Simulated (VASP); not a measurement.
# CdBr2 (R-3m) in VASP: a series of runs

Runs on CdBr2. Level: r2SCAN. Tasks: single point, relaxation of cell and atoms.

All numbers are computed with VASP 6.6.1; they aren't measurements. Logs are shortened: lines on timing, memory, paths and dates and some standing lists are left out, and cuts for length are marked.

## Step 1: The cell of the first run

Symmetry: R-3m, No. 166, trigonal system. The conventional cell has a = 3.921 Å, b = 3.921 Å, c = 18.121 Å, α = 90.00°, β = 90.00°, γ = 120.00°. Cd (site symmetry -3m) has 6 Br at 2.76 Å within 3.6 Å. Within 3.7 Å of Br (site symmetry 3m) lie 3 Cd at 2.76 Å and 3 Br at 3.68 Å.

## Step 2: Single point, r2SCAN

Contents of POSCAR:

```
CdBr2
1.0
    1.9602765012      1.1317661657      6.0402244809
   -1.9602765012      1.1317661657      6.0402244809
    0.0000000000     -2.2635323314      6.0402244809
Cd Br
1 2
Direct
    0.0000000000      0.0000000000      0.0000000000
    0.2466604825      0.2466604825      0.2466604825
    0.7533395175      0.7533395175      0.7533395175
```

Contents of INCAR.step1:

```
SYSTEM = CdBr2
PREC = Accurate
ENCUT = 520
ISMEAR = 0
SIGMA = 0.02
LREAL = .False.
LASPH = .True.
NELM = 100
NBANDS = 20
GGA = PE
ALGO = Normal
EDIFF = 1E-4
LWAVE = .True.
LCHARG = .False.
```

Contents of INCAR.step2:

```
SYSTEM = CdBr2
PREC = Accurate
ENCUT = 520
EDIFF = 1E-6
ISMEAR = 0
SIGMA = 0.02
LREAL = .False.
LASPH = .True.
NELM = 100
ALGO = Normal
ISIF = 2
LWAVE = .False.
LCHARG = .False.
METAGGA = R2SCAN
LMIXTAU = .True.
NBANDS = 20
ISTART = 1
```

Contents of KPOINTS:

```
regular mesh
0
Gamma
  6 6 6
  0 0 0
```

Potentials or basis: VASP PAW PBE potentials, release 64 (Cd, Br).

Launch:

```sh
cat potpaw_PBE.64/Cd/POTCAR potpaw_PBE.64/Br/POTCAR > POTCAR
cp INCAR.step1 INCAR
mpirun -np 1 vasp_std > vasp.out
cp INCAR.step2 INCAR
mpirun -np 1 vasp_std > vasp.out
```

OUTCAR:

```text
SYSTEM = CdBr2
   PREC = Accurate
   ENCUT = 520
   EDIFF = 1E-6
   ISMEAR = 0
   LREAL = .False.
   LASPH = .True.
   NELM = 100
   ISIF = 2
   METAGGA = R2SCAN
   ISTART = 1

 ion  position               nearest neighbor table
   1  0.000  0.000  0.000-   3 2.76   3 2.76   2 2.76   2 2.76   3 2.76   2 2.76
   2  0.247  0.247  0.247-   1 2.76   1 2.76   1 2.76
   3  0.753  0.753  0.753-   1 2.76   1 2.76   1 2.76

  LATTYP: Found a trigonal (rhomboedric) cell.
 ALAT       =     6.4504178465
 COS(alpha) =     0.8152906132

  Lattice vectors:

 A1 = (   1.9602765012,   1.1317661657,   6.0402244809)
 A2 = (  -1.9602765012,   1.1317661657,   6.0402244809)
 A3 = (   0.0000000000,  -2.2635323314,   6.0402244809)

Analysis of symmetry for initial positions (statically):
=====================================================================
 Subroutine PRICEL returns:
 Original cell was already a primitive cell.

 Routine SETGRP: Setting up the symmetry group for a
 trigonal (rhombohedral) supercell.

 Subroutine GETGRP returns: Found 12 space group operations
 (whereof 12 operations were pure point group operations)
 out of a pool of 12 trial point group operations.

The static configuration has the point symmetry D_3d.

Analysis of symmetry for dynamics (positions and initial velocities):
=====================================================================
 Subroutine PRICEL returns:
 Original cell was already a primitive cell.

 Routine SETGRP: Setting up the symmetry group for a
 trigonal (rhombohedral) supercell.

 Subroutine GETGRP returns: Found 12 space group operations
 (whereof 12 operations were pure point group operations)
 out of a pool of 12 trial point group operations.

The dynamic configuration has the point symmetry D_3d.

 Subroutine INISYM returns: Found 12 space group operations
 (whereof 12 operations are pure point group operations),
 and found     1 'primitive' translations

----------------------------------------------------------------------------------------

                                     Primitive cell

  volume of cell :      80.4041

  direct lattice vectors                    reciprocal lattice vectors
     1.960276501  1.131766166  6.040224481     0.255066058  0.147262457  0.055185587
    -1.960276501  1.131766166  6.040224481    -0.255066058  0.147262457  0.055185587
     0.000000000 -2.263532331  6.040224481     0.000000000 -0.294524915  0.055185587

  length of vectors
     6.450417847  6.450417847  6.450417847     0.299650420  0.299650420  0.299650420

  position of ions in fractional coordinates (direct lattice)
     0.000000000  0.000000000  0.000000000
     0.246660482  0.246660482  0.246660482
     0.753339518  0.753339518  0.753339518

  ion indices of the primitive-cell ions
   primitive index   ion index
                 1           1
                 2           2
                 3           3

----------------------------------------------------------------------------------------

 KPOINTS: regular mesh

Automatic generation of k-mesh.
 Grid dimensions read from file:
 generate k-points for:    6    6    6

 Generating k-lattice:

  Cartesian coordinates                     Fractional coordinates (reciprocal lattice)
     0.042511010  0.024543743  0.009197598     0.166666667  0.000000000 -0.000000000
    -0.042511010  0.024543743  0.009197598     0.000000000  0.166666667 -0.000000000
     0.000000000 -0.049087486  0.009197598    -0.000000000 -0.000000000  0.166666667

  Length of vectors
     0.049941737  0.049941737  0.049941737

  Shift w.r.t. Gamma in fractional coordinates (k-lattice)
     0.000000000  0.000000000  0.000000000

 Subroutine IBZKPT returns following result:
 ===========================================

 Found     32 irreducible k-points:

 Following reciprocal coordinates:
            Coordinates               Weight
  0.000000  0.000000  0.000000      1.000000
  0.166667 -0.000000  0.000000      6.000000
  0.333333 -0.000000  0.000000      6.000000
  0.500000 -0.000000 -0.000000      3.000000
  0.166667  0.166667  0.000000      6.000000
  0.333333  0.166667  0.000000     12.000000
[... 16 lines left out ...]
  0.500000  0.500000  0.166667      6.000000
 -0.333333  0.500000  0.166667     12.000000
 [... further k-points ...]
   k-points           NKPTS =     32   k-points in BZ     NKDIM =     32   number of bands    NBANDS=     20
   number of dos      NEDOS =    301   number of ions     NIONS =      3
   total plane-waves  NPLWV = 110592
   dimension x,y,z NGX =    48 NGY =   48 NGZ =   48
   dimension x,y,z NGXF=    96 NGYF=   96 NGZF=   96
   ions per type =               1   2
   NGX,Y,Z   is equivalent  to a cutoff of  12.37, 12.37, 12.37 a.u.
   NGXF,Y,Z  is equivalent  to a cutoff of  24.74, 24.74, 24.74 a.u.
 SYSTEM =  CdBr2
   PREC   = accura    normal or accurate (medium, high low for compatibility)
   ISTART =      1    job   : 0-new  1-cont  2-samecut
   ICHARG =      0    charge: 1-file 2-atom 10-const
   ISPIN  =      1    spin polarized calculation?
   LNONCOLLINEAR =      F non collinear calculations
   LSORBIT =      F    spin-orbit coupling
   LASPH  =      T    aspherical Exc in radial PAW
   ENCUT  =  520.0 eV  38.22 Ry    6.18 a.u.  11.99 11.99 11.99*2*pi/ulx,y,z
   NELM   =    100;   NELMIN=  2; NELMDL=  0     # of ELM steps
   EDIFF  = 0.1E-05   stopping-criterion for ELM
   LREAL  =      F    real-space projection
[... 7 lines left out ...]
   TEBEG  =    0.0;   TEEND  =   0.0 temperature during run
   PSTRESS=    0.0 pullay stress
   NELECT =      26.0000    total number of electrons
   NUPDOWN=      -1.0000    fix difference up-down
   EMIN   =  10.00;   EMAX   =-10.00  energy-range for DOS
   EFERMI =   0.00;   METHOD = LEGACY
   ISMEAR =     0;   SIGMA  =   0.02  broadening in eV -4-tet -1-fermi 0-gaus
   EFERMI_NEDOS =   21; number of points for ismear=-14 and -15
   IALGO  =     38    algorithm
   IMIX   =      4    mixing-type and parameters
     AMIX     =   0.40;   BMIX     =  1.00
     AMIX_MAG =   1.60;   BMIX_MAG =  1.00
  volume/ion in A,a.u.               =      26.80       180.86
  Fermi-wavevector in a.u.,A,eV,Ry     =   1.123673  2.123433 17.179264  1.262640
  Thomas-Fermi vector in A             =   2.260340
   LORBIT       =      0    0 simple, 1 ext, 2 COOP (PROOUT), +10 PAW based schemes
   METAGGA = R2SCAN    functional components
   LHFCALC =     F    Hartree Fock is set to
   AEXX    =    0.0000 exact exchange contribution
   IVDW    =     0    specifies the selected vdW correction
   LEPSILON=     F    determine dielectric tensor
   LRPA    =     F    only Hartree local field effects (RPA)
 non-spin polarized calculation
 Gauss-broadening in eV      SIGMA  =   0.02
  energy-cutoff  :      520.00
  volume of cell :       80.40
 maximum number of plane-waves:      2203
   NGX = 23   NGY = 23   NGZ = 23

 number of electron      25.9999998 magnetization

 Free energy of the ion-electron system (eV)
  ---------------------------------------------------
  ext. energy  EPLUGINS =         0.00000000
  ---------------------------------------------------
  free energy    TOTEN  =       -49.69964715 eV

  energy without entropy =      -49.69964715  energy(sigma->0) =      -49.69964715

 E-fermi :   0.2833     XC(G=0):  -9.5934

 val. band max:        0.1440529296   @ k =  -0.1667   0.1667   0.0000
 cond. band min:       3.5604741140   @ k =   0.0000   0.0000   0.0000
 fundamental gap:      3.4164211844
 Fermi energy:         0.2833479242

 k-point     1 :       0.0000    0.0000    0.0000
  band No.  band energies     occupation
      1     -14.5016      2.00000
      2     -13.7248      2.00000
      3      -7.2363      2.00000
      4      -7.2363      2.00000
      5      -7.0986      2.00000
      6      -6.8954      2.00000
[... 12 lines left out ...]
     19      11.3964      0.00000
     20      11.3964      0.00000

 k-point     2 :       0.1667   -0.0000    0.0000
  band No.  band energies     occupation
      1     -14.3680      2.00000
      2     -13.7222      2.00000
      3      -7.1992      2.00000
      4      -7.1732      2.00000
      5      -7.0312      2.00000
      6      -6.9141      2.00000
[... 12 lines left out ...]
     19      11.4881      0.00000
     20      11.8072      0.00000

 k-point     3 :       0.3333   -0.0000    0.0000
  band No.  band energies     occupation
      1     -14.0700      2.00000
      2     -13.7253      2.00000
      3      -7.1642      2.00000
      4      -7.1008      2.00000
      5      -6.9520      2.00000
      6      -6.8546      2.00000
[... 12 lines left out ...]
     19      10.5123      0.00000
     20      11.8304      0.00000

 k-point     4 :       0.5000   -0.0000   -0.0000
  band No.  band energies     occupation
      1     -13.8821      2.00000
      2     -13.7521      2.00000
      3      -7.1664      2.00000
      4      -7.1021      2.00000
      5      -6.9595      2.00000
      6      -6.7915      2.00000
[... 12 lines left out ...]
     19      11.0483      0.00000
     20      12.1381      0.00000

 k-point     5 :       0.1667    0.1667    0.0000
  band No.  band energies     occupation
      1     -14.3544      2.00000
      2     -13.7392      2.00000
      3      -7.1986      2.00000
      4      -7.1653      2.00000
      5      -7.0345      2.00000
      6      -6.9137      2.00000
[... 12 lines left out ...]
     19      11.4538      0.00000
     20      11.6968      0.00000
[... 353 lines left out ...]
      6      -6.8564      2.00000
[... 12 lines left out ...]
     19      11.0017      0.00000
     20      12.3564      0.00000

 k-point    22 :      -0.1667    0.3333    0.1667
  band No.  band energies     occupation
      1     -13.8948      2.00000
      2     -13.7403      2.00000
      3      -7.1326      2.00000
      4      -7.0383      2.00000
      5      -6.9131      2.00000
      6      -6.8483      2.00000
[... 12 lines left out ...]
     19      10.9773      0.00000
     20      11.8591      0.00000

 k-point    23 :       0.5000    0.5000    0.1667
  band No.  band energies     occupation
      1     -13.9538      2.00000
      2     -13.8465      2.00000
      3      -7.1575      2.00000
      4      -7.0962      2.00000
      5      -6.9297      2.00000
      6      -6.8836      2.00000
[... 12 lines left out ...]
     19      10.7166      0.00000
     20      12.1563      0.00000

 k-point    24 :      -0.3333    0.5000    0.1667
  band No.  band energies     occupation
      1     -13.8386      2.00000
      2     -13.7946      2.00000
      3      -7.1187      2.00000
      4      -7.0447      2.00000
      5      -6.9173      2.00000
      6      -6.8618      2.00000
[... 12 lines left out ...]
     19      11.1673      0.00000
     20      12.7070      0.00000

 [... further k-points ...]

------------------------ aborting loop because EDIFF is reached ----------------------------------------

  FORCE on cell =-STRESS in cart. coord.  units (eV):
  Direction    XX          YY          ZZ          XY          YZ          ZX
  --------------------------------------------------------------------------------------
  -------------------------------------------------------------------------------------
  Total        1.6393634      1.6393634      1.6043596     -0.0000000     -0.0000000      0.0000000
  in kB       32.6668644     32.6668644     31.9693597     -0.0000000     -0.0000000      0.0000000
  external PRESSURE =      32.4343628 kB  Pullay stress =       0.0000000 kB

 VOLUME and BASIS-vectors are now :
 -----------------------------------------------------------------------------
  energy-cutoff  :      520.00
  volume of cell :       80.40
      direct lattice vectors                 reciprocal lattice vectors
     1.960276501  1.131766166  6.040224481     0.255066058  0.147262457  0.055185587
    -1.960276501  1.131766166  6.040224481    -0.255066058  0.147262457  0.055185587
     0.000000000 -2.263532331  6.040224481     0.000000000 -0.294524915  0.055185587

 POSITION                                       TOTAL-FORCE (eV/Angst)
 -----------------------------------------------------------------------------------
      0.00000      0.00000      0.00000         0.000000      0.000000     -0.000000
      0.00000      0.00000      4.46965         0.000000      0.000000     -0.039871
      0.00000      0.00000     13.65102         0.000000     -0.000000      0.039871
 -----------------------------------------------------------------------------------
    total drift:                                0.000000      0.000000     -0.000000

  FREE ENERGIE OF THE ION-ELECTRON SYSTEM (eV)
  ---------------------------------------------------
  free  energy   TOTEN  =       -49.6996471530 eV

  energy  without entropy=      -49.6996471530  energy(sigma->0) =      -49.69964715
```

Wall time 5.8 min (1 thread of AMD EPYC 7R13 (Zen 3), shared host); peak memory 0.34 GiB.

Results:

```yaml
Free_energy: -49.6996 eV
Pressure: 3.2 GPa
Largest_force: 0.040 eV/Å
Band_gap_on_the_k_mesh: 3.42 eV (least direct gap 3.63 eV)
```

Forces on the atoms (eV/Å):
```
Cd   0.000  0.000  0.000
Br   0.000  0.000 -0.040
Br   0.000  0.000  0.040
```

Caveat: the cell stands under pressure; the PAW data sets were made with another functional, which shifts forces and pressure a little. r2SCAN opens gaps a little over a GGA but as a rule still falls short of measured ones.

(Continued in part 2 of 2.)
